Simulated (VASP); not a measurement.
# Gap, carriers and strain in WN2, part 2 of 3

Aim: the gap of WN2, the masses at its band edges and their response to strain. The start is a computed cell from the Materials Project.

VASP 6.6.1, plane waves and PAW; the level of theory is named at each step.

So far, least gap on mesh and path (eV): step 3 (bands on a dense mesh, LDA) 1.16; step 5 (bands with spin-orbit coupling, LDA, spin-orbit coupling) 0.842.

## (8) Bands on the mesh of the strain series

The unstrained gap is taken on the mesh of the strained cells, so that mesh errors cancel.

File INCAR:

```
SYSTEM = WN2
PREC = Accurate
ENCUT = 520
EDIFF = 1E-06
NELM = 100
ISMEAR = 0
SIGMA = 0.02
LREAL = .FALSE.
ALGO = Normal
GGA = CA
NBANDS = 21
LASPH = .TRUE.
LORBIT = 11
LWAVE = .FALSE.
LCHARG = .FALSE.
KPAR = 4
ISIF = 2
```

File POSCAR:

```
WN2
1.0
    2.9164120520      0.0000000000      0.0000000000
   -1.4582060260      2.5256869250      0.0000000000
    0.0000000000      0.0000000000      3.9011090000
W N
1 2
Direct
    0.6666666670      0.3333333330      0.5000000000
    0.0000000000      0.0000000000      0.8186871554
    0.0000000000      0.0000000000      0.1813128446
```

File KPOINTS:

```
Automatic mesh
0
Gamma
10 10 8
0 0 0
```

File KPOINTS_OPT:

```
Line mode
16
Line-mode
Reciprocal
  0.00000000   0.00000000   0.00000000 GAMMA
  0.50000000   0.00000000   0.00000000 M

  0.50000000   0.00000000   0.00000000 M
  0.33333333   0.33333333   0.00000000 K

  0.33333333   0.33333333   0.00000000 K
  0.00000000   0.00000000   0.00000000 GAMMA

  0.00000000   0.00000000   0.00000000 GAMMA
  0.00000000   0.00000000   0.50000000 A

  0.00000000   0.00000000   0.50000000 A
  0.50000000   0.00000000   0.50000000 L

  0.50000000   0.00000000   0.50000000 L
  0.33333333   0.33333333   0.50000000 H

  0.33333333   0.33333333   0.50000000 H
  0.00000000   0.00000000   0.50000000 A

  0.50000000   0.00000000   0.50000000 L
  0.50000000   0.00000000   0.00000000 M

  0.33333333   0.33333333   0.00000000 K
  0.33333333   0.33333333   0.50000000 H
```

The projector-augmented-wave data sets are W and N (LDA family, release 64).

Launch:

```console
$ mpirun -np 4 vasp_std
```

Wall time 22 s (4 MPI ranks of Intel Xeon Platinum 8488C (Sapphire Rapids), shared host); peak memory 0.73 GiB; 82 s of CPU time.

This step gave:

```yaml
scf_cycles: 12
bands: 21
irreducible_k_points: 70
free_energy_toten: -33.99 eV
fermi_energy: 7.949 eV
pressure: -11.75 GPa
least_gap_on_mesh_and_path: 1.154 eV
least_direct_gap_on_mesh_and_path: 1.432 eV
valence_top_at_k: 0.3333, 0.3333, 0.5
conduction_bottom_at_k: 0.2667, 0.2667, 0.5
least_direct_gap_at_k: 0.3, 0.3, 0.5
```

The electronic bands at the labelled points (eV, zero at the valence-band top; v1 is the highest filled band, c1 the lowest empty one):

```csv
point,v4,v3,v2,v1,c1,c2,c3,c4
Γ,-6.09,-2.09,-2.09,-1.23,1.28,1.28,3.64,4.26
0.53 of the way,-5.39,-3.24,-2.56,-2.43,1.92,2.20,4.51,6.05
M,-4.98,-3.92,-3.10,-2.30,3.12,3.29,5.35,7.25
0.47 of the way,-5.84,-5.23,-2.00,-1.64,2.19,4.12,4.96,7.57
K,-7.11,-5.98,-1.44,-0.75,1.25,4.65,4.72,7.88
0.53 of the way,-5.55,-3.80,-2.44,-1.93,1.84,2.37,4.32,6.17
Γ,-6.09,-2.09,-2.09,-1.23,1.28,1.28,3.64,4.26
0.47 of the way,-5.79,-3.06,-3.06,-1.69,2.05,2.05,3.89,4.22
A,-5.01,-4.39,-4.39,-3.24,2.41,2.41,4.58,4.58
0.53 of the way,-5.92,-5.65,-2.74,-1.89,2.45,3.33,3.75,4.13
L,-6.49,-5.52,-1.98,-1.04,3.76,3.77,4.16,4.56
0.47 of the way,-6.12,-5.11,-2.32,-0.71,2.14,3.28,4.37,4.81
H,-6.17,-3.74,-3.67,0.00,1.64,1.81,4.26,5.56
0.53 of the way,-5.60,-5.40,-2.85,-1.80,2.26,3.30,3.87,4.23
A,-5.01,-4.39,-4.39,-3.24,2.41,2.41,4.58,4.58
jump to L,-6.49,-5.52,-1.98,-1.04,3.76,3.77,4.16,4.56
0.47 of the way,-6.14,-3.95,-2.18,-2.15,3.42,3.46,4.79,5.94
M,-4.98,-3.92,-3.10,-2.30,3.12,3.29,5.35,7.25
jump to K,-7.11,-5.98,-1.44,-0.75,1.25,4.65,4.72,7.88
0.47 of the way,-7.44,-4.59,-1.91,-1.03,1.48,3.02,5.45,6.27
H,-6.17,-3.74,-3.67,0.00,1.64,1.81,4.26,5.56
```

Of the projections kept (W, N), the largest for each band there; the rest of the weight can lie on other orbitals:

```csv
point,v4,v3,v2,v1,c1,c2,c3,c4
Γ,N 0.51,W 0.54,W 0.54,W 0.82,W 0.70,W 0.70,N 0.59,W 0.62
M,N 0.84,W 0.61,N 0.61,W 0.87,W 0.86,W 0.99,W 0.62,W 0.55
K,N 0.70,W 0.66,W 0.89,N 0.77,W 0.91,W 0.78,W 0.82,W 0.50
Γ,N 0.51,W 0.54,W 0.54,W 0.82,W 0.70,W 0.70,N 0.59,W 0.62
A,N 0.72,W 0.73,W 0.73,W 0.85,W 0.87,W 0.87,N 0.57,N 0.57
L,N 0.81,W 0.63,W 0.81,N 0.69,W 0.87,W 0.93,W 0.67,W 0.78
```

For the least gap on mesh and path, step 3 gave 1.16 eV; this run, with k-mesh 10×10×8 and points per path segment 16, gives 1.15 eV.

## (9) Strained cell, atoms relaxed, strain hydrostatic -0.5 %

Strain can move atoms inside the cell where symmetry leaves them free, so a relaxation comes before the gap is read.

INCAR, as its differences from that of step 8:

```diff
@@ -10,3 +10,3 @@
 GGA = CA
-NBANDS = 21
+NBANDS = 14
 LASPH = .TRUE.
@@ -16,2 +16,5 @@
 KPAR = 4
+IBRION = 2
+NSW = 30
 ISIF = 2
+EDIFFG = -0.003
```

File POSCAR:

```
WN2
1.0
    2.9018299917      0.0000000000      0.0000000000
   -1.4509149959      2.5130584904      0.0000000000
    0.0000000000      0.0000000000      3.8816034550
W N
1 2
Direct
    0.6666666670      0.3333333330      0.5000000000
    0.0000000000      0.0000000000      0.8186871554
    0.0000000000      0.0000000000      0.1813128446
```

KPOINTS is that of step 8.

Launch:

```console
$ mpirun -np 4 vasp_std
```

The job ended after 15 s (4 MPI ranks; peak memory 0.61 GiB; 54 s of CPU time).

Hardly anything moved in the relaxation; the energy changed by under 0.2 meV an atom.

Numbers from this step:

- SCF cycles: 22
- bands: 14
- free energy (TOTEN): -34.01 eV
- Fermi energy: 8.05 eV
- pressure: -6.060 GPa
- valence top at k: 0.3, 0.3, 0.5
- conduction bottom at k: 0, 0, 0
- gap on the k-mesh: 1.425 eV
- least direct gap on the k-mesh: 1.486 eV

## (10) Bands of the strained cell, strain hydrostatic -0.5 %

The gap is read at the strained, relaxed geometry.

INCAR, as its differences from that of step 9:

```diff
@@ -10,3 +10,3 @@
 GGA = CA
-NBANDS = 14
+NBANDS = 21
 LASPH = .TRUE.
@@ -16,5 +16,2 @@
 KPAR = 4
-IBRION = 2
-NSW = 30
 ISIF = 2
-EDIFFG = -0.003
```

File POSCAR:

```
WN2
1.0
    2.9018299917      0.0000000000      0.0000000000
   -1.4509149959      2.5130584904      0.0000000000
    0.0000000000      0.0000000000      3.8816034550
W N
1 2
Direct
    0.6666666670      0.3333333330      0.5000000000
    0.0000000000      0.0000000000      0.8189649801
    0.0000000000      0.0000000000      0.1810350199
```

KPOINTS is that of step 9.

KPOINTS_OPT is that of step 8.

Launch:

```console
$ mpirun -np 4 vasp_std
```

Wall time 17 s (4 MPI ranks); peak memory 0.72 GiB; 65 s of CPU time.

This step gave:

```yaml
scf_cycles: 12
bands: 21
fermi_energy: 8.166 eV
pressure: -6.063 GPa
least_gap_on_mesh_and_path: 1.203 eV
least_direct_gap_on_mesh_and_path: 1.486 eV
valence_top_at_k: 0.3333, 0.3333, 0.5
conduction_bottom_at_k: 0.2667, 0.2667, 0.5
```

Electronic bands along the path, in eV, zero at the valence-band top; v1 is the highest filled band, c1 the lowest empty one:

```csv
point,v4,v3,v2,v1,c1,c2,c3,c4
Γ,-6.20,-2.13,-2.13,-1.28,1.27,1.27,3.67,4.32
0.53 of the way,-5.49,-3.29,-2.59,-2.49,1.94,2.22,4.60,6.15
M,-5.08,-3.99,-3.14,-2.35,3.17,3.36,5.49,7.39
0.53 of the way,-6.16,-5.50,-1.97,-1.44,2.06,4.33,5.03,7.77
K,-7.24,-6.09,-1.48,-0.75,1.26,4.80,4.81,8.03
0.53 of the way,-5.65,-3.86,-2.51,-1.95,1.85,2.40,4.41,6.27
Γ,-6.20,-2.13,-2.13,-1.28,1.27,1.27,3.67,4.32
0.47 of the way,-5.90,-3.12,-3.12,-1.74,2.07,2.07,3.93,4.27
A,-5.11,-4.46,-4.46,-3.28,2.43,2.43,4.66,4.66
0.53 of the way,-6.02,-5.73,-2.78,-1.92,2.52,3.38,3.80,4.20
L,-6.60,-5.58,-2.01,-1.04,3.85,3.85,4.21,4.63
0.53 of the way,-6.22,-5.04,-2.47,-0.62,1.98,3.19,4.39,5.04
H,-6.28,-3.78,-3.72,0.00,1.72,1.84,4.31,5.69
0.53 of the way,-5.68,-5.50,-2.89,-1.83,2.32,3.35,3.93,4.30
A,-5.11,-4.46,-4.46,-3.28,2.43,2.43,4.66,4.66
jump to L,-6.60,-5.58,-2.01,-1.04,3.85,3.85,4.21,4.63
0.47 of the way,-6.26,-4.00,-2.23,-2.18,3.49,3.54,4.89,6.04
M,-5.08,-3.99,-3.14,-2.35,3.17,3.36,5.49,7.39
jump to K,-7.24,-6.09,-1.48,-0.75,1.26,4.80,4.81,8.03
0.47 of the way,-7.56,-4.66,-1.93,-1.06,1.50,3.11,5.58,6.37
H,-6.28,-3.78,-3.72,0.00,1.72,1.84,4.31,5.69
```

Of the projections kept (W, N), the largest for each band there; the rest of the weight can lie on other orbitals:

```csv
point,v4,v3,v2,v1,c1,c2,c3,c4
Γ,N 0.51,W 0.54,W 0.54,W 0.82,W 0.70,W 0.70,N 0.59,W 0.62
M,N 0.84,W 0.61,N 0.61,W 0.87,W 0.86,W 0.99,W 0.62,W 0.55
K,N 0.70,W 0.66,W 0.89,N 0.76,W 0.91,W 0.78,W 0.82,W 0.50
Γ,N 0.51,W 0.54,W 0.54,W 0.82,W 0.70,W 0.70,N 0.59,W 0.62
A,N 0.73,W 0.73,W 0.73,W 0.86,W 0.87,W 0.87,N 0.58,N 0.58
L,N 0.81,W 0.63,W 0.81,N 0.68,W 0.93,W 0.87,W 0.67,W 0.78
```

Between step 8 and this run (strain hydrostatic -0.5 %) the value for the least gap on mesh and path moves from 1.15 eV to 1.20 eV.

## (11) Strained cell, atoms relaxed, strain hydrostatic 0.5 %

INCAR, as its differences from that of step 10:

```diff
@@ -10,3 +10,3 @@
 GGA = CA
-NBANDS = 21
+NBANDS = 14
 LASPH = .TRUE.
@@ -16,2 +16,5 @@
 KPAR = 4
+IBRION = 2
+NSW = 30
 ISIF = 2
+EDIFFG = -0.003
```

File POSCAR:

```
WN2
1.0
    2.9309941123      0.0000000000      0.0000000000
   -1.4654970561      2.5383153596      0.0000000000
    0.0000000000      0.0000000000      3.9206145450
W N
1 2
Direct
    0.6666666670      0.3333333330      0.5000000000
    0.0000000000      0.0000000000      0.8186871554
    0.0000000000      0.0000000000      0.1813128446
```

KPOINTS is that of step 10.

Launch:

```console
$ mpirun -np 4 vasp_std
```

Wall time 15 s (4 MPI ranks); peak memory 0.59 GiB; 55 s of CPU time.

Hardly anything moved in the relaxation; the energy changed by under 0.2 meV an atom.

## (12) Bands of the strained cell, strain hydrostatic 0.5 %

INCAR, as its differences from that of step 11:

```diff
@@ -10,3 +10,3 @@
 GGA = CA
-NBANDS = 14
+NBANDS = 21
 LASPH = .TRUE.
@@ -16,5 +16,2 @@
 KPAR = 4
-IBRION = 2
-NSW = 30
 ISIF = 2
-EDIFFG = -0.003
```

File POSCAR:

```
WN2
1.0
    2.9309941123      0.0000000000      0.0000000000
   -1.4654970561      2.5383153596      0.0000000000
    0.0000000000      0.0000000000      3.9206145450
W N
1 2
Direct
    0.6666666670      0.3333333330      0.5000000000
    0.0000000000      0.0000000000      0.8183885083
    0.0000000000      0.0000000000      0.1816114917
```

KPOINTS is that of step 11.

KPOINTS_OPT is that of step 10.

Launch:

```console
$ mpirun -np 4 vasp_std
```

It took 21 s on 4 MPI ranks; peak memory 0.71 GiB.

The run ends at a pressure of -17.03 GPa, with forces up to 5.8e-4 eV/Å.

## (13) Strained cell, atoms relaxed, strain along x -0.5 %

INCAR, as its differences from that of step 12:

```diff
@@ -10,3 +10,3 @@
 GGA = CA
-NBANDS = 21
+NBANDS = 14
 LASPH = .TRUE.
@@ -16,2 +16,5 @@
 KPAR = 4
+IBRION = 2
+NSW = 30
 ISIF = 2
+EDIFFG = -0.003
```

File POSCAR:

```
WN2
1.0
    2.9018299917      0.0000000000      0.0000000000
   -1.4509149959      2.5256869250      0.0000000000
    0.0000000000      0.0000000000      3.9011090000
W N
1 2
Direct
    0.6666666670      0.3333333330      0.5000000000
    0.0000000000      0.0000000000      0.8186871554
    0.0000000000      0.0000000000      0.1813128446
```

KPOINTS is that of step 12.

Launch:

```console
$ mpirun -np 4 vasp_std
```

Run time: 41 s. Hardware: 4 MPI ranks; peak memory 0.72 GiB.

The run keeps the 4 symmetry operations of its start, so it cannot find a distortion of lower symmetry.

No atom moved by 0.005 Å in the relaxation.

## (14) Bands of the strained cell, strain along x -0.5 %

INCAR, as its differences from that of step 13:

```diff
@@ -10,3 +10,3 @@
 GGA = CA
-NBANDS = 14
+NBANDS = 21
 LASPH = .TRUE.
@@ -16,5 +16,2 @@
 KPAR = 4
-IBRION = 2
-NSW = 30
 ISIF = 2
-EDIFFG = -0.003
```

File POSCAR:

```
WN2
1.0
    2.9018299917      0.0000000000      0.0000000000
   -1.4509149959      2.5256869250      0.0000000000
    0.0000000000      0.0000000000      3.9011090000
W N
1 2
Direct
    0.6667863564      0.3335727119      0.5000000000
    0.9999401553      0.9998803106      0.8189519169
    0.9999401553      0.9998803106      0.1810480831
```

KPOINTS is that of step 13.

File KPOINTS_OPT:

```
Line mode
16
Line-mode
Reciprocal
  0.00000000   0.00000000   0.00000000 GAMMA
 -0.66500417   0.33250208   0.00000000 X

 -0.66500417   0.33250208   0.00000000 X
 -0.50000000   0.00000000   0.00000000 S

 -0.50000000   0.00000000   0.00000000 S
 -0.50000000   0.00000000   0.50000000 R

 -0.50000000   0.00000000   0.50000000 R
 -0.66500417   0.33250208   0.50000000 A

 -0.66500417   0.33250208   0.50000000 A
  0.00000000   0.00000000   0.50000000 Z

  0.00000000   0.00000000   0.50000000 Z
  0.00000000   0.00000000   0.00000000 GAMMA

  0.00000000   0.00000000   0.00000000 GAMMA
  0.00000000  -0.50000000   0.00000000 Y

  0.00000000  -0.50000000   0.00000000 Y
 -0.33499583  -0.33250208   0.00000000 X1

 -0.33499583  -0.33250208   0.00000000 X1
 -0.33499583  -0.33250208   0.50000000 A1

 -0.33499583  -0.33250208   0.50000000 A1
  0.00000000  -0.50000000   0.50000000 T

  0.00000000  -0.50000000   0.50000000 T
  0.00000000  -0.50000000   0.00000000 Y

  0.00000000   0.00000000   0.50000000 Z
  0.00000000  -0.50000000   0.50000000 T
```

Launch:

```console
$ mpirun -np 4 vasp_std
```

Elapsed: 30 s, on 4 MPI ranks; peak memory 0.99 GiB.

Within 0.02 Å the cell has space group P-6m2; at a tight tolerance a small distortion makes it Amm2.

## (15) Strained cell, atoms relaxed, strain along x 0.5 %

INCAR, as its differences from that of step 14:

```diff
@@ -10,3 +10,3 @@
 GGA = CA
-NBANDS = 21
+NBANDS = 14
 LASPH = .TRUE.
@@ -16,2 +16,5 @@
 KPAR = 4
+IBRION = 2
+NSW = 30
 ISIF = 2
+EDIFFG = -0.003
```

File POSCAR:

```
WN2
1.0
    2.9309941123      0.0000000000      0.0000000000
   -1.4654970561      2.5256869250      0.0000000000
    0.0000000000      0.0000000000      3.9011090000
W N
1 2
Direct
    0.6666666670      0.3333333330      0.5000000000
    0.0000000000      0.0000000000      0.8186871554
    0.0000000000      0.0000000000      0.1813128446
```

KPOINTS is that of step 14.

Launch:

```console
$ mpirun -np 4 vasp_std
```

The job ended after 40 s (4 MPI ranks; peak memory 0.72 GiB).

No atom moved by 0.005 Å in the relaxation.

## (16) Bands of the strained cell, strain along x 0.5 %

INCAR, as its differences from that of step 15:

```diff
@@ -10,3 +10,3 @@
 GGA = CA
-NBANDS = 14
+NBANDS = 21
 LASPH = .TRUE.
@@ -16,5 +16,2 @@
 KPAR = 4
-IBRION = 2
-NSW = 30
 ISIF = 2
-EDIFFG = -0.003
```

File POSCAR:

```
WN2
1.0
    2.9309941123      0.0000000000      0.0000000000
   -1.4654970561      2.5256869250      0.0000000000
    0.0000000000      0.0000000000      3.9011090000
W N
1 2
Direct
    0.6665526135      0.3331052260      0.5000000000
    0.0000570267      0.0001140535      0.8184229785
    0.0000570267      0.0001140535      0.1815770215
```

KPOINTS is that of step 15.

File KPOINTS_OPT:

```
Line mode
16
Line-mode
Reciprocal
  0.00000000   0.00000000   0.00000000 GAMMA
  0.66833750  -0.33416875   0.00000000 X

  0.66833750  -0.33416875   0.00000000 X
  0.50000000   0.00000000   0.00000000 S

  0.50000000   0.00000000   0.00000000 S
  0.50000000   0.00000000   0.50000000 R

  0.50000000   0.00000000   0.50000000 R
  0.66833750  -0.33416875   0.50000000 A

  0.66833750  -0.33416875   0.50000000 A
  0.00000000   0.00000000   0.50000000 Z

  0.00000000   0.00000000   0.50000000 Z
  0.00000000   0.00000000   0.00000000 GAMMA

  0.00000000   0.00000000   0.00000000 GAMMA
  0.00000000   0.50000000   0.00000000 Y

  0.00000000   0.50000000   0.00000000 Y
  0.33166250   0.33416875   0.00000000 X1

  0.33166250   0.33416875   0.00000000 X1
  0.33166250   0.33416875   0.50000000 A1

  0.33166250   0.33416875   0.50000000 A1
  0.00000000   0.50000000   0.50000000 T

  0.00000000   0.50000000   0.50000000 T
  0.00000000   0.50000000   0.00000000 Y

  0.00000000   0.00000000   0.50000000 Z
  0.00000000   0.50000000   0.50000000 T
```

Launch:

```console
$ mpirun -np 4 vasp_std
```

Wall time 34 s (4 MPI ranks); peak memory 1 GiB.

The run ends at a pressure of -13.32 GPa, with forces up to 8.4e-4 eV/Å.

## (17) Strained cell, atoms relaxed

INCAR, as its differences from that of step 16:

```diff
@@ -10,3 +10,3 @@
 GGA = CA
-NBANDS = 21
+NBANDS = 14
 LASPH = .TRUE.
@@ -16,2 +16,5 @@
 KPAR = 4
+IBRION = 2
+NSW = 30
 ISIF = 2
+EDIFFG = -0.003
```

File POSCAR:

```
WN2
1.0
    2.9164120520      0.0000000000      0.0000000000
   -1.4582060260      2.5130584904      0.0000000000
    0.0000000000      0.0000000000      3.9011090000
W N
1 2
Direct
    0.6666666670      0.3333333330      0.5000000000
    0.0000000000      0.0000000000      0.8186871554
    0.0000000000      0.0000000000      0.1813128446
```

KPOINTS is that of step 16.

Launch:

```console
$ mpirun -np 4 vasp_std
```

It took 37 s on 4 MPI ranks; peak memory 0.72 GiB; 2.3 min of CPU time.

## (18) Bands of the strained cell

INCAR, as its differences from that of step 17:

```diff
@@ -10,3 +10,3 @@
 GGA = CA
-NBANDS = 14
+NBANDS = 21
 LASPH = .TRUE.
@@ -16,5 +16,2 @@
 KPAR = 4
-IBRION = 2
-NSW = 30
 ISIF = 2
-EDIFFG = -0.003
```

File POSCAR:

```
WN2
1.0
    2.9164120520      0.0000000000      0.0000000000
   -1.4582060260      2.5130584904      0.0000000000
    0.0000000000      0.0000000000      3.9011090000
W N
1 2
Direct
    0.6665431213      0.3330862415      0.5000000000
    0.0000617729      0.0001235457      0.8189518164
    0.0000617729      0.0001235457      0.1810481836
```

KPOINTS is that of step 17.

File KPOINTS_OPT:

```
Line mode
16
Line-mode
Reciprocal
  0.00000000   0.00000000   0.00000000 GAMMA
  0.66834592  -0.33417296   0.00000000 X

  0.66834592  -0.33417296   0.00000000 X
  0.50000000   0.00000000   0.00000000 S

  0.50000000   0.00000000   0.00000000 S
  0.50000000   0.00000000   0.50000000 R

  0.50000000   0.00000000   0.50000000 R
  0.66834592  -0.33417296   0.50000000 A

  0.66834592  -0.33417296   0.50000000 A
  0.00000000   0.00000000   0.50000000 Z

  0.00000000   0.00000000   0.50000000 Z
  0.00000000   0.00000000   0.00000000 GAMMA

  0.00000000   0.00000000   0.00000000 GAMMA
  0.00000000   0.50000000   0.00000000 Y

  0.00000000   0.50000000   0.00000000 Y
  0.33165408   0.33417296   0.00000000 X1

  0.33165408   0.33417296   0.00000000 X1
  0.33165408   0.33417296   0.50000000 A1

  0.33165408   0.33417296   0.50000000 A1
  0.00000000   0.50000000   0.50000000 T

  0.00000000   0.50000000   0.50000000 T
  0.00000000   0.50000000   0.00000000 Y

  0.00000000   0.00000000   0.50000000 Z
  0.00000000   0.50000000   0.50000000 T
```

Launch:

```console
$ mpirun -np 4 vasp_std
```

Elapsed: 35 s, on 4 MPI ranks; peak memory 0.98 GiB.

The electronic bands at the labelled points (eV, zero at the valence-band top; v1 is the highest filled band, c1 the lowest empty one):

```csv
point,v4,v3,v2,v1,c1,c2,c3,c4
Γ,-6.08,-2.11,-2.09,-1.26,1.22,1.30,3.67,4.26
0.47 of the way,-5.56,-3.83,-2.47,-1.92,1.84,2.38,4.36,6.19
X,-7.15,-6.03,-1.45,-0.76,1.27,4.68,4.74,7.91
0.47 of the way,-6.07,-5.44,-1.94,-1.43,2.05,4.27,4.92,7.66
S,-4.99,-3.92,-3.12,-2.34,3.14,3.33,5.37,7.28
0.53 of the way,-6.15,-3.98,-2.23,-2.14,3.43,3.52,4.81,5.96
R,-6.54,-5.56,-2.03,-1.02,3.76,3.84,4.18,4.58
0.47 of the way,-6.16,-5.14,-2.35,-0.71,2.15,3.31,4.37,4.85
A,-6.20,-3.77,-3.69,0.00,1.64,1.83,4.25,5.61
0.47 of the way,-5.67,-5.54,-2.48,-1.60,1.86,3.60,4.15,4.23
Z,-5.02,-4.44,-4.37,-3.29,2.40,2.43,4.56,4.61
0.47 of the way,-5.70,-3.30,-3.26,-1.91,2.14,2.19,4.03,4.23
Γ,-6.08,-2.11,-2.09,-1.26,1.22,1.30,3.67,4.26
0.47 of the way,-5.54,-3.09,-2.46,-2.32,1.71,2.04,4.40,5.77
Y,-5.02,-3.97,-3.14,-2.30,3.15,3.34,5.38,7.29
0.47 of the way,-5.87,-5.27,-2.01,-1.68,2.23,4.16,5.00,7.60
X1,-7.15,-6.03,-1.45,-0.76,1.27,4.68,4.74,7.91
0.47 of the way,-7.47,-4.62,-1.93,-1.04,1.50,3.02,5.49,6.28
A1,-6.20,-3.77,-3.69,0.00,1.64,1.83,4.25,5.61
0.47 of the way,-6.15,-5.01,-2.45,-0.63,1.96,3.15,4.34,4.96
T,-6.53,-5.53,-2.00,-1.04,3.80,3.82,4.15,4.57
0.53 of the way,-6.06,-3.77,-2.44,-2.24,3.43,3.44,4.92,6.22
Y,-5.02,-3.97,-3.14,-2.30,3.15,3.34,5.38,7.29
jump to Z,-5.02,-4.44,-4.37,-3.29,2.40,2.43,4.56,4.61
0.47 of the way,-5.79,-5.53,-3.11,-2.16,2.75,3.14,3.53,4.20
T,-6.53,-5.53,-2.00,-1.04,3.80,3.82,4.15,4.57
```

Of the projections kept (W, N), the largest for each band there; the rest of the weight can lie on other orbitals:

```csv
point,v4,v3,v2,v1,c1,c2,c3,c4
Γ,N 0.51,W 0.54,W 0.54,W 0.82,W 0.70,W 0.70,N 0.59,W 0.62
X,N 0.70,W 0.66,W 0.89,N 0.76,W 0.91,W 0.77,W 0.82,W 0.50
S,N 0.85,W 0.61,N 0.61,W 0.87,W 0.87,W 0.99,W 0.62,W 0.55
R,N 0.80,W 0.63,W 0.81,N 0.69,W 0.90,W 0.90,W 0.67,W 0.78
A,N 0.79,W 0.51,W 0.70,W 0.60,W 0.67,W 0.96,W 0.77,W 0.74
Z,N 0.73,W 0.73,W 0.73,W 0.86,W 0.87,W 0.87,N 0.58,N 0.57
```

On this path the gap is indirect, 1.16 eV, with the valence top at A and the conduction bottom between A and Z. The least direct gap is 1.47 eV.

(Part 2 of 3 ends here.)

[Lines on the potential files, build, host, timing and source positions are cut from VASP's logs without a mark.]

[Logs are printed without paths, hosts, clocks, repeated set-up lines and the standing remarks that a program may print on its own settings, such as how far it seeks lower states.]

[Hosts, paths, dates, database ids (printed as entryN), source tags and the programs' standing remarks are cut or masked in the printed files.]

[In band tables of VASP the shares of atoms and orbitals are scaled to a sum of 1 inside the atoms' spheres.]
